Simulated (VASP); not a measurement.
# SrTl (Pm-3m) in VASP: further runs, part 2 of 2

VASP 6.6.1. Earlier steps stand in the parts before.

## 4. Relaxation of cell and atoms, PBEsol

This run uses another cell than the first one, of 32.77 Å³/atom.

INCAR reads:

```
SYSTEM = SrTl
ALGO = Normal ; EDIFF = 1E-6
EDIFFG = -0.002 ; ENCUT = 600
GGA = PS ; IBRION = 2
ISIF = 3 ; ISMEAR = -1
LASPH = .TRUE. ; LCHARG = .FALSE.
LREAL = .FALSE. ; LWAVE = .FALSE.
NELM = 80 ; NSW = 100
PREC = Accurate ; SIGMA = 0.05
```

KPOINTS reads:

```
k-points
0
G
  8 8 8
  0 0 0
```

POSCAR reads:

```
SrTl
1.0
    4.0320000000      0.0000000000      0.0000000000
    0.0000000000      4.0320000000      0.0000000000
    0.0000000000      0.0000000000      4.0320000000
Sr Tl
1 1
Direct
    0.0000000000      0.0000000000      0.0000000000
    0.5000000000      0.5000000000      0.5000000000
```

Potentials or basis: VASP PAW PBE potentials, release 64 (Sr_sv, Tl_d).

Command:

```console
> cat potpaw_PBE.64/Sr_sv/POTCAR potpaw_PBE.64/Tl_d/POTCAR > POTCAR
> mpirun -np 1 vasp_std > vasp.out
```

OUTCAR:

```text
SYSTEM = SrTl
   EDIFF = 1E-6
   EDIFFG = -0.002
   ENCUT = 600
   GGA = PS
   IBRION = 2
   ISIF = 3
   ISMEAR = -1
   LASPH = .TRUE.
   LREAL = .FALSE.
   NELM = 80
   NSW = 100
   PREC = Accurate

 ion  position               nearest neighbor table
   1  0.000  0.000  0.000-   2 3.49   2 3.49   2 3.49   2 3.49   2 3.49   2 3.49   2 3.49   2 3.49

   2  0.500  0.500  0.500-   1 3.49   1 3.49   1 3.49   1 3.49   1 3.49   1 3.49   1 3.49   1 3.49

  LATTYP: Found a simple cubic cell.
 ALAT       =     4.0320000000

  Lattice vectors:

 A1 = (   4.0320000000,   0.0000000000,   0.0000000000)
 A2 = (   0.0000000000,   4.0320000000,   0.0000000000)
 A3 = (   0.0000000000,   0.0000000000,   4.0320000000)

Analysis of symmetry for initial positions (statically):
=====================================================================
 Subroutine PRICEL returns:
 Original cell was already a primitive cell.

 Routine SETGRP: Setting up the symmetry group for a
 simple cubic supercell.

 Subroutine GETGRP returns: Found 48 space group operations
 (whereof 48 operations were pure point group operations)
 out of a pool of 48 trial point group operations.

The static configuration has the point symmetry O_h .

Analysis of symmetry for dynamics (positions and initial velocities):
=====================================================================
 Subroutine PRICEL returns:
 Original cell was already a primitive cell.

 Routine SETGRP: Setting up the symmetry group for a
 simple cubic supercell.

 Subroutine GETGRP returns: Found 48 space group operations
 (whereof 48 operations were pure point group operations)
 out of a pool of 48 trial point group operations.

The dynamic configuration has the point symmetry O_h .

 Subroutine INISYM returns: Found 48 space group operations
 (whereof 48 operations are pure point group operations),
 and found     1 'primitive' translations

[... 129 lines left out ...]
 maximum number of plane-waves:      2272
   NGX = 17   NGY = 17   NGZ = 17

--------------------------------------- Ionic step        1  -------------------------------------------

 number of electron      23.0000003 magnetization

 Free energy of the ion-electron system (eV)
  ---------------------------------------------------
  ext. energy  EPLUGINS =         0.00000000
  ---------------------------------------------------
  free energy    TOTEN  =        -5.41819242 eV

  energy without entropy =       -5.40464472  energy(sigma->0) =       -5.41141857

------------------------ aborting loop because EDIFF is reached ----------------------------------------

  FORCE on cell =-STRESS in cart. coord.  units (eV):
  Direction    XX          YY          ZZ          XY          YZ          ZX
  --------------------------------------------------------------------------------------
  -------------------------------------------------------------------------------------
  Total       -0.0963335     -0.0963335     -0.0963335      0.0000000     -0.0000000      0.0000000
  in kB       -2.3546497     -2.3546497     -2.3546497      0.0000000     -0.0000000      0.0000000
  external PRESSURE =      -2.3546497 kB  Pullay stress =       0.0000000 kB
[... 59 lines left out ...]
--------------------------------------- Ionic step        3  -------------------------------------------

 number of electron      23.0000003 magnetization

 Free energy of the ion-electron system (eV)
  ---------------------------------------------------
  ext. energy  EPLUGINS =         0.00000000
  ---------------------------------------------------
  free energy    TOTEN  =        -5.41859051 eV

  energy without entropy =       -5.40505516  energy(sigma->0) =       -5.41182284

 E-fermi :   4.3559     XC(G=0):  -9.4875

 val. band max:        4.3363707664   @ k =   0.2500   0.2500   0.2500
 cond. band min:       4.4082931291   @ k =   0.3750   0.2500   0.1250
 fundamental gap:      0.0719223627
 Fermi energy:         4.3559433737

 k-point     1 :       0.0000    0.0000    0.0000
  band No.  band energies     occupation
      1     -31.3192      2.00000
      2     -13.2904      2.00000
      3     -13.2904      2.00000
      4     -13.2904      2.00000
      5      -7.0621      2.00000
      6      -7.0621      2.00000
      7      -6.9384      2.00000
      8      -6.9384      2.00000
      9      -6.9384      2.00000
     10      -3.5697      2.00000
     11       5.5960      0.00000
     12       5.5960      0.00000
     13       7.2797      0.00000
     14       7.2797      0.00000
[... 401 lines left out ...]
      2     -13.4843      2.00000
      3     -13.4481      2.00000
      4     -13.2849      2.00000
      5      -7.0441      2.00000
      6      -6.9887      2.00000
      7      -6.9860      2.00000
      8      -6.9603      2.00000
      9      -6.8238      2.00000
     10      -1.5866      2.00000
     11       3.0193      2.00000
     12       3.7563      1.99999
     13       6.0235      0.00000
     14       6.7751      0.00000
     15       8.0949      0.00000

 [... further k-points ...]
[... 5 lines left out ...]
  --------------------------------------------------------------------------------------
  -------------------------------------------------------------------------------------
  Total        0.0016928      0.0016928      0.0016928     -0.0000000      0.0000000      0.0000000
  in kB        0.0417206      0.0417206      0.0417206     -0.0000000      0.0000000      0.0000000
  external PRESSURE =       0.0417206 kB  Pullay stress =       0.0000000 kB
[... 17 lines left out ...]
  FREE ENERGIE OF THE ION-ELECTRON SYSTEM (eV)
  ---------------------------------------------------
  free  energy   TOTEN  =        -5.4185905125 eV

  energy  without entropy=       -5.4050551576  energy(sigma->0) =       -5.41182284

 reached required accuracy - stopping structural energy minimisation
```

It took 48 s on 1 thread of Intel Xeon Platinum 8259CL at 2.50GHz (Skylake/Cascade Lake), shared host; peak memory 0.22 GiB.

What came out:

| Property | Result |
| --- | --- |
| Free energy | -5.4186 eV |
| Relaxed volume | 32.50 Å³/atom |
| Relaxed cell | a = 4.021 Å, b = 4.021 Å, c = 4.021 Å, α = 90.00°, β = 90.00°, γ = 90.00° |
| Space group after relaxing (to 0.1 Å) | Pm-3m (No. 221) |
| Energy gained by relaxing | 0.2 meV/atom |
| Ionic steps | 3 |
| Pressure after relaxing | 0.0 GPa |
| Band gap on the k mesh | zero (an odd number of electrons rules out a gap without spin polarisation) |

The path:
| step | energy change (eV) | largest force (eV/Å) | pressure (GPa) | volume (Å³) |
| --- | --- | --- | --- | --- |
| 1 | 0.0000 | 0.0000 | -0.24 | 65.55 |
| 2 | -0.0004 | 0.0000 | -0.04 | 65.09 |
| 3 | -0.0004 | 0.0000 | 0.00 | 65.01 |

Final structure:
```xyz
2
Lattice="4.0209 0.0000 0.0000 0.0000 4.0209 0.0000 0.0000 0.0000 4.0209" Properties=species:S:1:pos:R:3 pbc="T T T"
Sr    0.0000    0.0000    0.0000
Tl    2.0104    2.0104    2.0104
```

Levels at points of the mesh, in eV from the Fermi level:
| k point | band 10 | band 11 | band 12 | band 13 | band 14 | band 15 |
| --- | --- | --- | --- | --- | --- | --- |
| (0.00, 0.00, 0.00) | -7.93 | 1.24 | 1.24 | 2.92 | 2.92 | 2.92 |
| (0.50, 0.00, 0.00) | -6.38 | -3.00 | 1.61 | 1.63 | 1.63 | 5.13 |
| (0.50, 0.50, 0.00) | -5.97 | -0.81 | -0.81 | 0.97 | 3.76 | 3.76 |
| (0.50, 0.50, 0.50) | -4.68 | -1.46 | -1.46 | -1.46 | 4.42 | 4.42 |

Caveat: the PAW data sets were made with another functional, which shifts forces and pressure a little; spin-orbit coupling is left out, which moves the levels of the heavy elements.

## 5. Single point, PBEsol, non-collinear spin, zero start, spin-orbit coupling

INCAR reads:

```
PREC = Accurate
ENCUT = 520
EDIFF = 1E-6
ISMEAR = -1
SIGMA = 0.05
LREAL = F
LASPH = T
NELM = 150
ALGO = Normal
ISIF = 2
LWAVE = F
LCHARG = F
LNONCOLLINEAR = T
MAGMOM = 0 0 0 0 0 0
LORBIT = 11
LSORBIT = T
GGA_COMPAT = F
LORBMOM = T
GGA = PS
NBANDS = 35
```

KPOINTS reads:

```
regular mesh
0
Gamma
  8 8 8
```

POSCAR reads:

```
SrTl
1.0
    4.0182622502      0.0000000000      0.0000000000
    0.0000000000      4.0182622502      0.0000000000
    0.0000000000      0.0000000000      4.0182622502
Sr Tl
1 1
Direct
    0.0000000000      0.0000000000      0.0000000000
    0.5000000000      0.5000000000      0.5000000000
```

Command:

```console
> cat potpaw_PBE.64/Sr_sv/POTCAR potpaw_PBE.64/Tl_d/POTCAR > POTCAR
> mpirun -np 1 vasp_ncl > vasp.out
```

Wall time 2.2 min (1 thread of Intel Xeon Platinum 8259CL at 2.50GHz (Skylake/Cascade Lake), shared host); peak memory 0.34 GiB.

Results (log left out):

- Free energy: -5.8747 eV
- Pressure: -0.3 GPa
- Net moment: 0.00 μB per cell
- Valence electrons inside the program's atomic spheres: Sr 7.99; Tl 11.29

Moments on the atoms (μB; x, y, z):
```
Sr  0.00 0.00 0.00
Tl  0.00 0.00 0.00
```

Caveat: the PAW data sets were made with another functional, which shifts forces and pressure a little.

## 6. The runs side by side

| task | spin | cell | cutoff (eV) | gap on the mesh (eV) | pressure (GPa) |
| --- | --- | --- | --- | --- | --- |
| single point | off | a = 4.018 Å, 2 atoms | 520 | none | 0.0 |
| relaxation of cell and atoms | off | relaxed from a = 4.032 Å, 2 atoms | 600 | none | 0.0 |
| single point | non-collinear, zero start, SOC | a = 4.018 Å, 2 atoms | 520 | - | -0.3 |

Alike in all rows: level PBEsol; potentials or basis VASP PAW PBE potentials, release 64 (Sr_sv, Tl_d); k mesh 8 × 8 × 8; smearing fermi-dirac 0.05 eV.

Caveats: the PAW data sets were made with another functional, which shifts forces and pressure a little; spin-orbit coupling is left out, which moves the levels of the heavy elements (at least some runs).

Total energies depend on the potentials used, so only differences within one code and one set of settings carry meaning.

The gap in the log of VASP goes by the Fermi energy; the results here count the filled bands.